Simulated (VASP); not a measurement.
# CaGaSiH (P3m1) in VASP: single point with PBEsol

Aim: the single point of CaGaSiH with PBEsol.

Everything below comes from runs of VASP 6.6.1. Logs are shortened: lines on timing, memory, paths and dates and some standing lists are left out, and cuts for length are marked.

**1. The cell of the first run**

It takes space group P3m1 (No. 156, trigonal). The conventional cell has a = 4.091 Å, b = 4.091 Å, c = 4.763 Å, α = 90.00°, β = 90.00°, γ = 120.00°. Ca (site symmetry 3m) has 3 H at 2.39 Å and 3 Si at 3.15 Å and 3 Ga at 3.16 Å within 3.2 Å. Within 2.3 Å of Ga (site symmetry 3m) lie 1 H at 1.76 Å. Within 3.2 Å of Si (site symmetry 3m) lie 3 Ga at 2.43 Å and 3 Ca at 3.15 Å. Within 2.3 Å of H (site symmetry 3m) lie 1 Ga at 1.76 Å.

**2. Single point, PBEsol**

INCAR reads:

```
ALGO = Normal ; EDIFF = 1E-7
ENCUT = 520 ; GGA = PS
ISIF = 2 ; ISMEAR = -1
LASPH = T ; LCHARG = T
LELF = T ; LREAL = F
LVHAR = T ; LWAVE = F
NBANDS = 22 ; NELECT = 27.84
NELM = 60 ; PREC = Accurate
SIGMA = 0.1
```

KPOINTS reads:

```
k-points
0
Gamma
  9 9 8
```

POSCAR reads:

```
CaGaSiH
1.0
    4.0911002717      0.0000000000      0.0000000000
   -2.0455501358      3.5429967647      0.0000000000
    0.0000000000      0.0000000000      4.7628000000
Ca Ga Si H
1 1 1 1
Direct
    0.3333333333      0.6666666667     -0.0018799192
    0.0000000000      0.0000000000      0.5564226651
    0.6666666667      0.3333333333      0.4350671617
    0.0000000000      0.0000000000      0.9258900925
```

Potentials or basis: VASP PAW PBE potentials, release 64 (Ca_sv, Ga_d, Si, H).

Started as:

```bash
> cat potpaw_PBE.64/Ca_sv/POTCAR potpaw_PBE.64/Ga_d/POTCAR potpaw_PBE.64/Si/POTCAR potpaw_PBE.64/H/POTCAR > POTCAR
> mpirun -np 1 vasp_std > vasp.out
```

OUTCAR:

```text
EDIFF = 1E-7
   ENCUT = 520
   GGA = PS
   ISIF = 2
   ISMEAR = -1
   LASPH = T
   LREAL = F
   NELECT = 27.84
   NELM = 60
   PREC = Accurate

 ion  position               nearest neighbor table
   1  0.333  0.667  0.998-   3 3.15   3 3.15   3 3.15
   2  0.000  0.000  0.556-   4 1.76   3 2.43   3 2.43   3 2.43
   3  0.667  0.333  0.435-   2 2.43   2 2.43   2 2.43   1 3.15   1 3.15   1 3.15
   4  0.000  0.000  0.926-   2 1.76

  LATTYP: Found a hexagonal cell.
 ALAT       =     4.0911002717
 C/A-ratio  =     1.1641855940

  Lattice vectors:

 A1 = (   4.0911002717,   0.0000000000,   0.0000000000)
 A2 = (  -2.0455501358,   3.5429967647,   0.0000000000)
 A3 = (   0.0000000000,   0.0000000000,   4.7628000000)

Analysis of symmetry for initial positions (statically):
=====================================================================
 Subroutine PRICEL returns:
 Original cell was already a primitive cell.

 Routine SETGRP: Setting up the symmetry group for a
 hexagonal supercell.

 Subroutine GETGRP returns: Found  6 space group operations
 (whereof  6 operations were pure point group operations)
 out of a pool of 24 trial point group operations.

The static configuration has the point symmetry C_3v.

Analysis of symmetry for dynamics (positions and initial velocities):
=====================================================================
 Subroutine PRICEL returns:
 Original cell was already a primitive cell.

 Routine SETGRP: Setting up the symmetry group for a
 hexagonal supercell.

 Subroutine GETGRP returns: Found  6 space group operations
 (whereof  6 operations were pure point group operations)
 out of a pool of 24 trial point group operations.

The dynamic configuration has the point symmetry C_3v.

 Subroutine INISYM returns: Found  6 space group operations
 (whereof  6 operations are pure point group operations),
 and found     1 'primitive' translations

----------------------------------------------------------------------------------------

[... 87 lines left out ...]
   PREC   = accura    normal or accurate (medium, high low for compatibility)
   ISTART =      0    job   : 0-new  1-cont  2-samecut
   ICHARG =      2    charge: 1-file 2-atom 10-const
   ISPIN  =      1    spin polarized calculation?
   LNONCOLLINEAR =      F non collinear calculations
   LSORBIT =      F    spin-orbit coupling
   LASPH  =      T    aspherical Exc in radial PAW
   ENCUT  =  520.0 eV  38.22 Ry    6.18 a.u.   7.61  7.61  8.86*2*pi/ulx,y,z
   NELM   =     60;   NELMIN=  2; NELMDL= -5     # of ELM steps
   EDIFF  = 0.1E-06   stopping-criterion for ELM
   LREAL  =      F    real-space projection
   EDIFFG = 0.1E-05   stopping-criterion for IOM
   NSW    =      0    number of steps for IOM
   IBRION =     -1    ionic relax: 0-MD 1-quasi-New 2-CG
   NFREE  =      0    steps in history (QN), initial steepest desc. (CG)
   ISIF   =      2    stress and relaxation
   ISYM   =      2    0-nonsym 1-usesym 2-fastsym
   POTIM  = 0.5000    time-step for ionic-motion
   TEBEG  =    0.0;   TEEND  =   0.0 temperature during run
   PSTRESS=    0.0 pullay stress
   NELECT =      27.8400    total number of electrons
   NUPDOWN=      -1.0000    fix difference up-down
   EMIN   =  10.00;   EMAX   =-10.00  energy-range for DOS
   EFERMI =   0.00;   METHOD = LEGACY
   ISMEAR =    -1;   SIGMA  =   0.10  broadening in eV -4-tet -1-fermi 0-gaus
   EFERMI_NEDOS =   21; number of points for ismear=-14 and -15
   IALGO  =     38    algorithm
   IMIX   =      4    mixing-type and parameters
     AMIX     =   0.40;   BMIX     =  1.00
     AMIX_MAG =   1.60;   BMIX_MAG =  1.00
  volume/ion in A,a.u.               =      17.26       116.47
  Fermi-wavevector in a.u.,A,eV,Ry     =   1.209503  2.285629 19.903918  1.462897
  Thomas-Fermi vector in A             =   2.345078
   LORBIT       =      0    0 simple, 1 ext, 2 COOP (PROOUT), +10 PAW based schemes
   GGA     = PS    functional components
   LHFCALC =     F    Hartree Fock is set to
   AEXX    =    0.0000 exact exchange contribution
   IVDW    =     0    specifies the selected vdW correction
   LEPSILON=     F    determine dielectric tensor
   LRPA    =     F    only Hartree local field effects (RPA)
 non-spin polarized calculation
  energy-cutoff  :      520.00
  volume of cell :       69.04
 maximum number of plane-waves:      1890
   NGX = 15   NGY = 15   NGZ = 17

 number of electron      27.8400000 magnetization

 Free energy of the ion-electron system (eV)
  ---------------------------------------------------
  ext. energy  EPLUGINS =         0.00000000
  ---------------------------------------------------
  free energy    TOTEN  =       -16.88717383 eV

  energy without entropy =      -16.86552399  energy(sigma->0) =      -16.87634891

 E-fermi :   4.1592     XC(G=0):  -9.8908

 val. band max:        4.0913345370   @ k =   0.1111  -0.0000   0.3750
 cond. band min:       4.1776797266   @ k =   0.1111  -0.0000   0.2500
 fundamental gap:      0.0863451896
 Fermi energy:         4.1591949904

 k-point     1 :       0.0000    0.0000    0.0000
  band No.  band energies     occupation
      1     -36.2579      2.00000
      2     -17.4169      2.00000
      3     -17.3051      2.00000
      4     -17.3051      2.00000
      5     -10.3030      2.00000
      6     -10.2476      2.00000
[... 589 lines left out ...]
     21       9.7745      0.00000
     22      10.7027      0.00000

 [... further k-points ...]

------------------------ aborting loop because EDIFF is reached ----------------------------------------

  FORCE on cell =-STRESS in cart. coord.  units (eV):
  Direction    XX          YY          ZZ          XY          YZ          ZX
  --------------------------------------------------------------------------------------
  -------------------------------------------------------------------------------------
  Total       -2.1084038     -2.1084038     -2.1731678     -0.0000000     -0.0000000     -0.0000000
  in kB      -48.9317951    -48.9317951    -50.4348363     -0.0000000     -0.0000000     -0.0000000
  external PRESSURE =     -49.4328088 kB  Pullay stress =       0.0000000 kB

 VOLUME and BASIS-vectors are now :
 -----------------------------------------------------------------------------
  energy-cutoff  :      520.00
  volume of cell :       69.04
      direct lattice vectors                 reciprocal lattice vectors
     4.091100272  0.000000000  0.000000000     0.244433021  0.141123471  0.000000000
    -2.045550136  3.542996765  0.000000000     0.000000000  0.282246941  0.000000000
     0.000000000  0.000000000  4.762800000     0.000000000  0.000000000  0.209960527

 POSITION                                       TOTAL-FORCE (eV/Angst)
 -----------------------------------------------------------------------------------
     -0.00000      2.36200      4.75385        -0.000000      0.000000      0.024079
      0.00000      0.00000      2.65013         0.000000     -0.000000     -0.019491
      2.04555      1.18100      2.07214        -0.000000      0.000000      0.017409
      0.00000      0.00000      4.40983        -0.000000      0.000000     -0.021997
 -----------------------------------------------------------------------------------
    total drift:                               -0.000000     -0.000000     -0.000291

  FREE ENERGIE OF THE ION-ELECTRON SYSTEM (eV)
  ---------------------------------------------------
  free  energy   TOTEN  =       -16.8871738327 eV

  energy  without entropy=      -16.8655239880  energy(sigma->0) =      -16.87634891
```

OSZICAR:

```text
N       E                     dE             d eps       ncg     rms          rms(c)
DAV:   1     0.198295872904E+03    0.19830E+03   -0.12748E+04  3606   0.153E+03
DAV:   2     0.164564285014E+00   -0.19813E+03   -0.19199E+03  3756   0.407E+02
DAV:   3    -0.162837607947E+02   -0.16448E+02   -0.16292E+02  5314   0.946E+01
DAV:   4    -0.172321356667E+02   -0.94837E+00   -0.94280E+00  5806   0.165E+01
DAV:   5    -0.172512736497E+02   -0.19138E-01   -0.19137E-01  4742   0.216E+00    0.555E+00
DAV:   6    -0.169627016135E+02    0.28857E+00   -0.45087E-01  5118   0.832E+00    0.310E+00
DAV:   7    -0.168876547177E+02    0.75047E-01   -0.28984E-01  4708   0.329E+00    0.609E-01
DAV:   8    -0.168872739622E+02    0.38076E-03   -0.31964E-02  4374   0.138E+00    0.220E-01
DAV:   9    -0.168871147619E+02    0.15920E-03   -0.27010E-03  5444   0.308E-01    0.645E-02
DAV:  10    -0.168871654501E+02   -0.50688E-04   -0.20833E-04  4714   0.882E-02    0.319E-02
DAV:  11    -0.168871736355E+02   -0.81854E-05   -0.18634E-05  6088   0.270E-02    0.650E-03
DAV:  12    -0.168871738654E+02   -0.22986E-06   -0.31165E-06  4260   0.113E-02    0.188E-03
DAV:  13    -0.168871738327E+02    0.32689E-07   -0.31594E-07  3940   0.376E-03
   1 F= -.16887174E+02 E0= -.16876349E+02  d E =-.216498E-01
```

Run time: 2.9 min. Hardware: 1 thread of AMD EPYC 7R43 (Zen 3), shared host; peak memory 0.25 GiB.

What came out:

- Free energy: -16.8872 eV
- Largest force: 0.024 eV/Å

Forces on the atoms (eV/Å):
```
Ca   0.000  0.000  0.024
Ga   0.000  0.000 -0.019
Si   0.000  0.000  0.017
H    0.000  0.000 -0.022
```

Caveat: the cell carries a net charge on a neutralising background, which shifts energy and pressure; the cell is charged against a uniform background, so pressure and absolute levels hang on convention; the PAW data sets were made with another functional, which shifts forces and pressure a little.
